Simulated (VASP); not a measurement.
# A few sheets of MgI2 in VASP, part 2 of 2

How does a few sheets of MgI2 behave as a surface?

VASP 6.6.1; PBE with D3(BJ); plane waves and PAW (I, Mg).

So far. Step 2 (Relaxing the slab): The run ended after 4 ionic steps, 0.021 eV below its first step, once the forces on the free atoms met EDIFFG = -0.03.

## Step 3: Potential and states of the slab

A static run writes the electrostatic potential without exchange and correlation (LVHAR), which is flat in the vacuum and gives the level to count from. The dipole correction cancels the field that unlike faces would set up across the vacuum.

INCAR reads:

```
SYSTEM = MgI2
PREC = Normal
ENCUT = 300
EDIFF = 1E-06
NELM = 120
ISMEAR = 0
SIGMA = 0.05
LREAL = .FALSE.
ALGO = Fast
GGA = PE
IVDW = 12
NBANDS = 32
LORBIT = 11
LWAVE = .FALSE.
LCHARG = .TRUE.
IDIPOL = 3
LDIPOL = .TRUE.
DIPOL = 0.5 0.5 0.5
LVHAR = .TRUE.
LVACPOTAV = .TRUE.
LELF = .TRUE.
NEDOS = 1500
```

POSCAR reads:

```
MgI2
1.0
    4.1400000000      0.0000000000      0.0000000000
   -2.0700000000      3.5853451720      0.0000000000
    0.0000000000      0.0000000000     25.3200000000
I Mg
4 2
Direct
    0.3333333330      0.6666666670      0.7021439121
    0.6666666670      0.3333333330      0.5697870699
    0.3333333330      0.6666666670      0.4302129301
    0.6666666670      0.3333333330      0.2978560879
    0.0000000000      0.0000000000      0.6357756171
    0.0000000000      0.0000000000      0.3642243829
```

KPOINTS reads:

```
Automatic mesh
0
Gamma
9 9 1
0 0 0
```

KPOINTS_OPT reads:

```
Line mode
14
Line-mode
Reciprocal
  0.00000000   0.00000000   0.00000000 GAMMA
  0.50000000   0.00000000   0.00000000 M

  0.50000000   0.00000000   0.00000000 M
  0.33333333   0.33333333   0.00000000 K

  0.33333333   0.33333333   0.00000000 K
  0.00000000   0.00000000   0.00000000 GAMMA
```

Potentials, in the order of the species: I and Mg (PBE family, release 64).

Started as:

```console
$ mpirun -np 2 vasp_std
```

The log of the run:

```text
[banner, memory and clock lines left out]
running    2 mpi-ranks, on    1 nodes
 distrk:  each k-point on    2 cores,    1 groups
 distr:  one band on    1 cores,    2 groups

 POSCAR found type information on POSCAR I Mg
 POSCAR found :  2 types and       6 ions
 LDA part: xc-table for (Slater+PW92), standard interpolation
 POSCAR, INCAR and KPOINTS ok, starting setup
 FFT: planning ... GRIDC
 FFT: planning ... GRID_SOFT
 FFT: planning ... GRID
 WAVECAR not read
 entering main loop
       N       E                     dE             d eps       ncg     rms          rms(c)
DAV:   1     0.153036366515E+03    0.15304E+03   -0.73503E+03   768   0.475E+02
DAV:   2     0.205401780376E+01   -0.15098E+03   -0.14242E+03  1128   0.112E+02
DAV:   3    -0.150764488715E+02   -0.17130E+02   -0.17020E+02  1000   0.402E+01
DAV:   4    -0.157122080499E+02   -0.63576E+00   -0.63562E+00  1040   0.917E+00
DAV:   5    -0.157188735359E+02   -0.66655E-02   -0.66654E-02  1000   0.119E+00    0.564E+00
RMM:   6    -0.154655548735E+02    0.25332E+00   -0.22621E-01   842   0.135E+00    0.373E+00
RMM:   7    -0.154304058772E+02    0.35149E-01   -0.39517E-01   967   0.188E+00    0.749E-01
RMM:   8    -0.154145217058E+02    0.15884E-01   -0.38927E-02   880   0.665E-01    0.238E-01
RMM:   9    -0.154147214686E+02   -0.19976E-03   -0.28797E-03  1031   0.235E-01    0.924E-02
RMM:  10    -0.154146750772E+02    0.46391E-04   -0.48570E-04  1077   0.950E-02    0.463E-02
RMM:  11    -0.154146692511E+02    0.58261E-05   -0.89219E-05  1122   0.422E-02    0.775E-02
RMM:  12    -0.154147163738E+02   -0.47123E-04   -0.40601E-05   991   0.246E-02    0.227E-02
RMM:  13    -0.154147201314E+02   -0.37576E-05   -0.58233E-06  1003   0.101E-02    0.176E-02
RMM:  14    -0.154147369214E+02   -0.16790E-04   -0.25424E-06   921   0.536E-03    0.733E-03
RMM:  15    -0.154147540952E+02   -0.17174E-04   -0.20549E-06   931   0.391E-03    0.423E-03
RMM:  16    -0.154147632369E+02   -0.91417E-05   -0.58725E-07   880   0.214E-03    0.529E-03
RMM:  17    -0.154147684005E+02   -0.51636E-05   -0.13517E-07   805   0.125E-03    0.401E-03
RMM:  18    -0.154147732330E+02   -0.48324E-05   -0.88798E-08   807   0.111E-03    0.939E-04
RMM:  19    -0.154147749045E+02   -0.16716E-05   -0.21552E-08   671   0.741E-04    0.497E-04
RMM:  20    -0.154147756288E+02   -0.72423E-06   -0.25152E-08   637   0.715E-04
|                                                                             |
|           W    W    AA    RRRRR   N    N  II  N    N   GGGG   !!!           |
|           W    W   A  A   R    R  NN   N  II  NN   N  G    G  !!!           |
|           W    W  A    A  R    R  N N  N  II  N N  N  G       !!!           |
|           W WW W  AAAAAA  RRRRR   N  N N  II  N  N N  G  GGG   !            |
|           WW  WW  A    A  R   R   N   NN  II  N   NN  G    G                |
|           W    W  A    A  R    R  N    N  II  N    N   GGGG   !!!           |
|                                                                             |
|     Did not find any points to average over, which means that no vacuum     |
|     field-free region was found. Please increase the size of  your cell     |
|     in the dimension of the dipole correction to obtain accurate            |
|     workfunction values.                                                    |
|                                                                             |

   1 F= -.17044216E+02 E0= -.17044216E+02  d E =-.116542E-10
 Start KPOINTS_OPT (optional k-point list driver)
k-point batch [1-12\42]
       N       E                     dE             ncg
DAV:   1    -0.288593438921E+02   -0.30545E+04      768
DAV:   2    -0.186677492036E+04   -0.18379E+04     1064
DAV:   3    -0.208129778910E+04   -0.21452E+03     1032
DAV:   4    -0.208897013862E+04   -0.76723E+01     1040
DAV:   5    -0.208905517551E+04   -0.85037E-01     1048
DAV:   6    -0.208905818867E+04   -0.30132E-02     1056
DAV:   7    -0.208905825212E+04   -0.63451E-04     1024
DAV:   8    -0.208905825484E+04   -0.27233E-05      848
DAV:   9    -0.208905825503E+04   -0.18691E-06      648
[...]
k-point batch [37-42\42]
       N       E                     dE             ncg
DAV:   1     0.330228192366E+04   -0.50502E+03      392
DAV:   2     0.235626425307E+04   -0.94602E+03      552
DAV:   3     0.224160435742E+04   -0.11466E+03      528
DAV:   4     0.223770481446E+04   -0.38995E+01      504
DAV:   5     0.223766022740E+04   -0.44587E-01      536
DAV:   6     0.223765854410E+04   -0.16833E-02      512
DAV:   7     0.223765851010E+04   -0.34000E-04      536
DAV:   8     0.223765850869E+04   -0.14065E-05      424
DAV:   9     0.223765850859E+04   -0.10409E-06      352
```

Wall time 30 s (2 MPI ranks of Intel Xeon 6975P-C (Granite Rapids), shared host); peak memory 0.37 GiB; 57 s of CPU time.

OUTCAR, selected parts (step 3):

```text
The static configuration has the point symmetry D_3d.

 Found     12 irreducible k-points:

   k-points           NKPTS =     12   k-points in BZ     NKDIM =     12   number of bands    NBANDS=     32

   NELECT =      32.0000    total number of electrons

 E-fermi :  -1.4565

 k-point     1 :       0.0000    0.0000    0.0000
  band No.  band energies     occupation
    ...
     12      -1.9445      2.00000
     13      -1.7101      2.00000
     14      -1.7101      2.00000
     15      -1.6683      2.00000
     16      -1.6683      2.00000
     17       2.2625      0.00000
     18       2.7418      0.00000
     19       3.2258      0.00000
     20       3.2656      0.00000
     21       4.2746      0.00000
    ...

 k-point     2 :       0.1111    0.0000    0.0000
  band No.  band energies     occupation
    ...
     12      -2.0912      2.00000
     13      -2.0803      2.00000
     14      -1.8821      2.00000
     15      -1.7522      2.00000
     16      -1.6932      2.00000
     17       2.7208      0.00000
     18       3.0407      0.00000
     19       3.6905      0.00000
     20       3.7398      0.00000
     21       4.2753      0.00000
    ...

 Edisp (eV)   -1.62944

  Total      -0.30548    -0.30548    -0.12989     0.00000     0.00000     0.00000
  in kB      -1.30227    -1.30227    -0.55373     0.00000     0.00000     0.00000
  external pressure =       -1.05 kB  Pullay stress =        0.00 kB

 POSITION                                       TOTAL-FORCE (eV/Angst)
 -----------------------------------------------------------------------------------
     -0.00000      2.39023     17.77828         0.000000      0.000000     -0.016780
      2.07000      1.19512     14.42701        -0.000000     -0.000000     -0.016390
     -0.00000      2.39023     10.89299         0.000000      0.000000      0.016390
      2.07000      1.19512      7.54172        -0.000000     -0.000000      0.016780
      0.00000      0.00000     16.09784        -0.000000     -0.000000      0.019134
      0.00000      0.00000      9.22216         0.000000      0.000000     -0.019134
 -----------------------------------------------------------------------------------
    total drift:                                0.000000     -0.000000      0.000000

  FREE ENERGIE OF THE ION-ELECTRON SYSTEM (eV)
  ---------------------------------------------------
  free  energy   TOTEN  =       -17.0442157179 eV

  energy  without entropy=      -17.0442157179  energy(sigma->0) =      -17.04421572

 vacuum level on the upper side and lower side of the slab         4.694         4.694

 total charge
# of ion       s       p       d       tot
------------------------------------------
    1        1.506   2.825   0.012   4.343
    2        1.507   2.826   0.013   4.346
    3        1.507   2.826   0.013   4.346
    4        1.506   2.825   0.012   4.343
    5        0.139   0.113   0.028   0.280
    6        0.139   0.113   0.028   0.280
--------------------------------------------------
tot          6.303  11.528   0.107  17.938

[... 7 parts as in an earlier step ...]

[... 6 further parts left out ...]
```

Numbers from this step:

* electronic cycles: 20
* Fermi energy: -1.456 eV
* least gap on mesh and path: 3.591 eV
* least direct gap on mesh and path: 3.931 eV
* vacuum levels: 4.694, 4.694 eV
* ionisation potentials of the upper and lower face: 6.362, 6.362 eV
* electron affinities of the upper and lower face: 2.772, 2.772 eV

Electronic bands along the path, in eV, zero at the valence-band top; v1 is the highest filled band, c1 the lowest empty one:

| point | v4 | v3 | v2 | v1 | c1 | c2 | c3 | c4 |
| --- | --- | --- | --- | --- | --- | --- | --- | --- |
| Γ | -0.04 | -0.04 | 0.00 | 0.00 | 3.93 | 4.41 | 4.89 | 4.93 |
| 0.46 of the way | -0.71 | -0.32 | -0.25 | -0.16 | 4.49 | 4.69 | 5.45 | 5.63 |
| M | -0.78 | -0.72 | -0.54 | -0.43 | 3.59 | 3.65 | 5.22 | 5.34 |
| 0.46 of the way | -0.90 | -0.85 | -0.67 | -0.59 | 4.08 | 4.15 | 5.84 | 6.04 |
| K | -0.98 | -0.98 | -0.65 | -0.65 | 4.16 | 4.62 | 6.08 | 6.08 |
| 0.46 of the way | -0.86 | -0.75 | -0.51 | -0.33 | 4.71 | 4.74 | 5.91 | 6.01 |
| Γ | -0.04 | -0.04 | 0.00 | 0.00 | 3.93 | 4.41 | 4.89 | 4.93 |

Of the projections kept (I, Mg), the largest for each band there; the rest of the weight can lie on other orbitals:

| point | v4 | v3 | v2 | v1 | c1 | c2 | c3 | c4 |
| --- | --- | --- | --- | --- | --- | --- | --- | --- |
| Γ | I 0.98 | I 0.98 | I 0.98 | I 0.98 | I 0.63 | I 0.64 | I 0.71 | I 0.70 |
| M | I 0.98 | I 0.99 | I 0.99 | I 0.99 | Mg 0.53 | Mg 0.53 | I 0.84 | I 0.77 |
| K | I 0.99 | I 0.99 | I 0.99 | I 0.99 | I 0.51 | I 0.55 | I 0.77 | I 0.77 |
| Γ | I 0.98 | I 0.98 | I 0.98 | I 0.98 | I 0.63 | I 0.64 | I 0.71 | I 0.70 |

The density of states has structure finer than the step of the table below, so its rows give means over 1 eV, whole bins alone (the curve runs from -12.0 to 10.7 eV). Peaks (eV: height): total -11.1: 22.2, -0.7: 15.7, -0.5: 20.5, 5.9: 15.0; I s -11.1: 16.7; I p -2.8: 3.75, -1.1: 5.82, -0.7: 8.48, -0.5: 11.4; I d 5.9: 1.21, 6.7: 1.14, 7.2: 1.28, 7.4: 1.23; Mg s 3.9: 0.698, 4.2: 1.04, 4.5: 1.33, 4.7: 0.853.

Means over bins of 0.080 eV. The density of states by energy, zero at the valence-band top; means over each step; values in states/eV/cell:

| energy (eV) | total | I s | I p | I d | Mg s | Mg p |
| --- | --- | --- | --- | --- | --- | --- |
| -11 | 6.48 | 4.81 | 0.00838 | 1.8e-4 | 0.00528 | 0.0112 |
| -10 | 0 | 0 | 0 | 0 | 0 | 0 |
| -9 | 0 | 0 | 0 | 0 | 0 | 0 |
| -8 | 0 | 0 | 0 | 0 | 0 | 0 |
| -7 | 0 | 0 | 0 | 0 | 0 | 0 |
| -6 | 0 | 0 | 0 | 0 | 0 | 0 |
| -5 | 0 | 0 | 0 | 0 | 0 | 0 |
| -4 | 0.329 | 0.00237 | 0.110 | 9.5e-4 | 0.0192 | 1.2e-4 |
| -3 | 5.90 | 0.117 | 2.12 | 0.0140 | 0.217 | 0.0461 |
| -2 | 4.54 | 0.0197 | 1.99 | 0.0133 | 0.0130 | 0.0733 |
| -1 | 9.56 | 0.0230 | 4.96 | 0.0177 | 0.0125 | 0.0777 |
| 0 | 3.69 | 0.00453 | 2.12 | 0.00417 | 0.00116 | 0.0161 |
| 1 | 0 | 0 | 0 | 0 | 0 | 0 |
| 2 | 0 | 0 | 0 | 0 | 0 | 0 |
| 3 | 0.00330 | 6.9e-5 | 2.6e-4 | 2.0e-4 | 5.9e-4 | 1.6e-6 |
| 4 | 2.42 | 0.0545 | 0.299 | 0.136 | 0.418 | 0.0102 |
| 5 | 2.56 | 0.116 | 0.290 | 0.143 | 0.277 | 0.0550 |
| 6 | 6.35 | 0.192 | 0.337 | 0.520 | 0.0298 | 0.223 |
| 7 | 9.12 | 0.104 | 0.600 | 0.908 | 0.0238 | 0.551 |
| 8 | 6.20 | 0.0389 | 0.422 | 0.560 | 0.0179 | 0.197 |
| 9 | 4.97 | 0.0358 | 0.385 | 0.407 | 0.0190 | 0.0771 |
| 10 | 0.407 | 0.00373 | 0.0284 | 0.0219 | 0.00344 | 0.00294 |

Zero at the Fermi level. Table of planar average of the electrostatic potential by height:

height (Å), planar average of the electrostatic potential (eV) and a bar from the least value:
```
        0        6.2 ##############################
        1        6.2 ##############################
        2        6.2 ##############################
        3        6.2 ##############################
        4        6.1 ##############################
        5        6.1 ##############################
        6        5.6 #############################
        7       -4.7 ###########
        8       -7.6 ######
        9       -1.4 #################
       10       -1.4 #################
       11      -11.0 
       12        4.1 ##########################
       13        5.2 ############################
       14       -7.0 #######
       15       -5.8 #########
       16       -1.5 #################
       17       -2.5 ###############
       18       -9.9 ##
       19        4.7 ###########################
       20        6.1 ##############################
       21        6.1 ##############################
       22        6.2 ##############################
       23        6.2 ##############################
       24        6.2 ##############################
       25        6.2 ##############################
```

Density of states in the PAW spheres, an atom over height of the layer and energy from the Fermi level.

Ten even steps from '_' (0.00 states/eV) to '@' (1.97 states/eV), each cell a mean:
```
____________
____________
--__----__--
@@__@@@@__@@
**__++++__**
==__====__==
--__----__--
..__....__..
::__::::__::
--__----__--
::__::::__::
____________
____________
____________
____________
____________
____________
____________
____________
____________
____________
____________
```
Columns: height of the layer (Å) from 7.5 to 17.8 (not evenly spaced); rows upwards: energy from the Fermi level (eV) from -7.9 to 0.5.

Valence density in the ca plane at fractional y = 0.000, with atoms of Mg within 0.2 Å of it. It is the smooth field of the valence electrons, not physical close to the nuclei.

Ten even steps from '0' (0.00 e/Å³) to '9' (0.34 e/Å³), each cell a mean:
```
00000000000000000001111100111100000000111100
00000000000000000011222111222210000001122211
00000000000000000123443222234431100012344321
00000000000000000236664322356653100124665422
00000000000000001258985322368974210136897432
00000000000000001369985322469985211136997532
00000000000000001247875322357864210135786422
00000000000000000134554222345542100013454322
00000000000000000012332211233221000011233221
00000000000000000001122101122110000000112110
00000000000000000000111000111100000000111100
```
Columns run along c (16.0 Å, from fractional 0.02 to 0.65 of the cell), rows up along a (4.1 Å). Atoms in or near the plane, at fractional coordinates: Mg at (0.64, 0.00), Mg at (0.36, 0.00).

Electrostatic potential energy in the ca plane at fractional y = 0.000, with atoms of Mg within 0.2 Å of it. With pseudopotentials it is smooth inside the atoms' cores, unlike the true potential.

Values in eV, 6 rows by 16 columns, each cell a mean:
```
  5   5   5   5   5   5   4   1 -14 -15   1   4   4   4   0 -17
  5   5   5   5   5   5   3   1  -2  -3   1   3   4   3   1  -3
  5   5   5   5   5   4   2  -2   1   2  -2   1   4   0  -2   2
  5   5   5   5   5   4   2  -1   1   1  -1   2   4   1  -1   1
  5   5   5   5   5   5   4   1  -5  -6   1   3   4   3   1  -7
  5   5   5   5   5   5   4   1 -16 -17   0   4   4   4  -1 -19
```
Columns run along c (16.0 Å, from fractional 0.02 to 0.65 of the cell; values clipped at the 3rd and 97th percentile), rows up along a (4.1 Å). Atoms in or near the plane, at fractional coordinates: Mg at (0.64, 0.00), Mg at (0.36, 0.00).

ELF in the ca plane at fractional y = 0.000, with atoms of Mg within 0.2 Å of it. It is the smooth field of the valence electrons, not physical close to the nuclei.

Values, 6 rows by 16 columns, each cell a mean:
```
0.00 0.00 0.00 0.00 0.00 0.01 0.05 0.17 0.14 0.09 0.20 0.07 0.01 0.05 0.18 0.12
0.00 0.00 0.00 0.00 0.00 0.09 0.41 0.64 0.44 0.32 0.64 0.47 0.05 0.38 0.64 0.40
0.00 0.00 0.00 0.00 0.04 0.26 0.71 0.81 0.49 0.33 0.79 0.74 0.11 0.64 0.81 0.43
0.00 0.00 0.00 0.00 0.01 0.21 0.66 0.79 0.49 0.33 0.77 0.69 0.10 0.59 0.79 0.44
0.00 0.00 0.00 0.00 0.00 0.04 0.25 0.48 0.37 0.26 0.50 0.30 0.03 0.24 0.49 0.33
0.00 0.00 0.00 0.00 0.00 0.00 0.02 0.10 0.07 0.03 0.12 0.03 0.00 0.02 0.10 0.06
```
Columns run along c (16.0 Å, from fractional 0.02 to 0.65 of the cell), rows up along a (4.1 Å). Atoms in or near the plane, at fractional coordinates: Mg at (0.64, 0.00), Mg at (0.36, 0.00).

The map of layer states is cut here 0.5 eV above the Fermi level, so it leaves out the states above that.

The vacuum level lies 6.36 eV above the highest filled level at the upper face; both faces agree, as the slab has next to no dipole.

The program found no field-free point at its default tolerance, but its printed level agrees with the flat part of the planar average.

## Step 4: Derived quantities

This step: slab, PBE + D3(BJ); plane waves and PAW (VASP 6.6.1).

Derived from the runs above.

This step gave:

* ionisation potential at the upper face: 6.362 eV

## Step 5: Results

| Quantity | Value |
| --- | --- |
| ionisation potential of the clean slab | 6.36 eV |

In words: The ionisation potential is 6.36 eV at both faces. The atom that ends on top (I) moved inwards by 0.04 Å, counted from the mean of all atoms. Semilocal band edges put the ionisation potential too low and the gap too small. Spin-orbit coupling is left out, which matters for the heavy elements here. The cell in the plane was kept as given and was not relaxed here. The slab has a gap, so the level below the vacuum is counted from the highest filled level.

[Lines on the potential files, build, host, timing and source positions are cut from VASP's logs without a mark.]

[Logs are printed without paths, hosts, clocks, repeated set-up lines and the standing remarks that a program may print on its own settings, such as how far it seeks lower states.]

[Hosts, paths, dates, database ids (printed as entryN), source tags and the programs' standing remarks are cut or masked in the printed files.]

[Runs that stopped without an error message from VASP are left out.]

[In band tables of VASP the shares of atoms and orbitals are scaled to a sum of 1 inside the atoms' spheres.]
